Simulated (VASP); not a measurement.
# CdPd (P4/mmm) in VASP: notebook, part 3 of 3

VASP 6.6.1. Earlier steps stand in the parts before.

### Step 6. Electric field gradients, PBEsol (16.81 Å³/atom)

This run uses another cell than the first one, of 16.81 Å³/atom.

File INCAR:

```
ALGO = Normal
EDIFF = 1E-8
ENCUT = 520
GGA = PS
ISIF = 2
ISMEAR = -1
LASPH = T
LCHARG = F
LEFG = T
LREAL = F
LWAVE = F
NBANDS = 18
NELM = 60
PREC = Accurate
SIGMA = 0.05
```

File KPOINTS:

```
k-points
0
Gamma
  11 11 9
```

File POSCAR:

```
CdPd
1.0
    3.0376585456      0.0000000000      0.0000000000
    0.0000000000      3.0376585456      0.0000000000
    0.0000000000      0.0000000000      3.6430632115
Cd Pd
1 1
Direct
    0.0000000000      0.0000000000      0.0000000000
    0.5000000000      0.5000000000      0.5000000000
```

Potentials or basis: VASP PAW PBE potentials, release 64 (Cd, Pd).

Started as:

```
> cat potpaw_PBE.64/Cd/POTCAR potpaw_PBE.64/Pd/POTCAR > POTCAR
> mpirun -np 1 vasp_std > vasp.out
```

OUTCAR:

```text
EDIFF = 1E-8
   ENCUT = 520
   GGA = PS
   ISIF = 2
   ISMEAR = -1
   LASPH = T
   LREAL = F
   NELM = 60
   PREC = Accurate

 ion  position               nearest neighbor table
   1  0.000  0.000  0.000-   2 2.82   2 2.82   2 2.82   2 2.82   2 2.82   2 2.82   2 2.82   2 2.82

   2  0.500  0.500  0.500-   1 2.82   1 2.82   1 2.82   1 2.82   1 2.82   1 2.82   1 2.82   1 2.82

  LATTYP: Found a simple tetragonal cell.
 ALAT       =     3.0376585456
 C/A-ratio  =     1.1992997754

  Lattice vectors:

 A1 = (   3.0376585456,   0.0000000000,   0.0000000000)
 A2 = (   0.0000000000,   3.0376585456,   0.0000000000)
 A3 = (   0.0000000000,   0.0000000000,   3.6430632115)

Analysis of symmetry for initial positions (statically):
=====================================================================
 Subroutine PRICEL returns:
 Original cell was already a primitive cell.

 Routine SETGRP: Setting up the symmetry group for a
 simple tetragonal supercell.
[... 694 lines left out ...]
      direct lattice vectors                 reciprocal lattice vectors
     3.037658546  0.000000000  0.000000000     0.329200924  0.000000000  0.000000000
     0.000000000  3.037658546  0.000000000     0.000000000  0.329200924  0.000000000
     0.000000000  0.000000000  3.643063211     0.000000000  0.000000000  0.274494276

 POSITION                                       TOTAL-FORCE (eV/Angst)
 -----------------------------------------------------------------------------------
      0.00000      0.00000      0.00000         0.000000      0.000000      0.000000
      1.51883      1.51883      1.82153         0.000000      0.000000      0.000000
 -----------------------------------------------------------------------------------
    total drift:                                0.000000      0.000000     -0.000000

  FREE ENERGIE OF THE ION-ELECTRON SYSTEM (eV)
  ---------------------------------------------------
  free  energy   TOTEN  =        -7.9914446383 eV

  energy  without entropy=       -7.9881593063  energy(sigma->0) =       -7.98980197

 Electric field gradients (V/A^2)
---------------------------------------------------------------------
 ion       V_xx      V_yy      V_zz      V_xy      V_xz      V_yz
---------------------------------------------------------------------
   1      16.288    16.288   -32.576     0.000     0.000     0.000
   2     -12.959   -12.959    25.917    -0.000     0.000     0.000
---------------------------------------------------------------------

 Electric field gradients after diagonalization (V/A^2)
 (convention: |V_zz| > |V_xx| > |V_yy|)
----------------------------------------------------------------------
 ion       V_xx      V_yy      V_zz     asymmetry (V_yy - V_xx)/ V_zz
----------------------------------------------------------------------
   1      16.288    16.288   -32.576       0.000
   2     -12.959   -12.959    25.917       0.000
----------------------------------------------------------------------

           NMR quadrupolar parameters

 Cq : quadrupolar parameter    Cq=e*Q*V_zz/h
 eta: asymmetry parameters     (V_yy - V_xx)/ V_zz
 Q  : nuclear electric quadrupole moment in mb (millibarn)
----------------------------------------------------------------------
 ion       Cq(MHz)       eta       Q (mb)
----------------------------------------------------------------------
   1      -0.079       0.000       1.000
   2       0.063       0.000       1.000
----------------------------------------------------------------------
```

OSZICAR:

```text
N       E                     dE             d eps       ncg     rms          rms(c)
DAV:   1     0.144635151923E+03    0.14464E+03   -0.12258E+04  3948   0.124E+03
DAV:   2    -0.519293161218E+01   -0.14983E+03   -0.14255E+03  3888   0.302E+02
DAV:   3    -0.830948988145E+01   -0.31166E+01   -0.31083E+01  4352   0.501E+01
DAV:   4    -0.832224911511E+01   -0.12759E-01   -0.12758E-01  4178   0.284E+00
DAV:   5    -0.832240183735E+01   -0.15272E-03   -0.15272E-03  4150   0.354E-01    0.748E+00
DAV:   6    -0.803197799195E+01    0.29042E+00   -0.51758E-01  4382   0.103E+01    0.511E+00
DAV:   7    -0.799625457420E+01    0.35723E-01   -0.62654E-02  4124   0.273E+00    0.247E+00
DAV:   8    -0.799194243844E+01    0.43121E-02   -0.19310E-02  4122   0.164E+00    0.350E-01
DAV:   9    -0.799143701586E+01    0.50542E-03   -0.19594E-03  4000   0.408E-01    0.860E-02
DAV:  10    -0.799144099216E+01   -0.39763E-05   -0.75541E-05  4008   0.772E-02    0.240E-02
DAV:  11    -0.799144495986E+01   -0.39677E-05   -0.97238E-06  4280   0.328E-02    0.627E-03
DAV:  12    -0.799144470241E+01    0.25745E-06   -0.59088E-07  3938   0.592E-03    0.297E-03
DAV:  13    -0.799144466031E+01    0.42099E-07   -0.24296E-08  4250   0.148E-03    0.409E-04
DAV:  14    -0.799144464617E+01    0.14141E-07   -0.70105E-10  2026   0.268E-04    0.877E-05
DAV:  15    -0.799144463830E+01    0.78689E-08   -0.96517E-11  1956   0.917E-05
   1 F= -.79914446E+01 E0= -.79898020E+01  d E =-.328533E-02
```

Wall time 26 s (1 thread of Intel Xeon 8481C, shared host); peak memory 0.19 GiB.

What came out:

```
Free energy                             : -7.9914 eV
Pressure                                : -1.8 GPa
Band gap on the k mesh                  : zero (bands 11 and 12 overlap by 4.96 eV)
Largest electric field gradient by atom : Cd -32.6; Pd +25.9 V/Å²
```

Levels at points of the mesh, in eV from the Fermi level:
| k point | band 7 | band 8 | band 9 | band 10 | band 11 | band 12 | band 13 | band 14 | band 15 | band 16 |
| --- | --- | --- | --- | --- | --- | --- | --- | --- | --- | --- |
| (0.00, 0.00, 0.00) | -3.49 | -3.11 | -1.71 | -1.71 | -1.43 | 3.08 | 8.13 | 8.13 | 9.18 | 14.57 |

Electric field gradients, principal values (V/Å²):
```
atom    least   middle  greatest (by size)
1 Cd   16.288   16.288             -32.576
2 Pd  -12.959  -12.959              25.917
```

Caveat: without QUAD_EFG the Cq values of the log hold for a quadrupole moment of 1 mb, not for the nuclei; the PAW data sets were made with another functional, which shifts forces and pressure a little.

### Step 7. Summary

```tsv
cell	cutoff (eV)	gap on the mesh (eV)	pressure (GPa)
a = 3.028, b = 3.028, c = 3.595 Å, 2 atoms	520	none	0.9
a = 3.007, b = 3.007, c = 3.607 Å, 2 atoms	520	none	2.4
a = 3.028, b = 3.028, c = 3.558 Å, 2 atoms	400	none	1.6
a = 3.028, b = 3.028, c = 3.667 Å, 2 atoms	400	none	-2.6
a = 3.038, b = 3.038, c = 3.643 Å, 2 atoms	520	none	-1.8
```

Alike in all rows: task electric field gradients; level PBEsol; potentials or basis VASP PAW PBE potentials, release 64 (Cd, Pd); no spin polarisation; k mesh 11 × 11 × 9; smearing fermi-dirac 0.05 eV.

Caveats: the PAW data sets were made with another functional, which shifts forces and pressure a little.

Absolute energies hang on the potentials; compare differences alone.
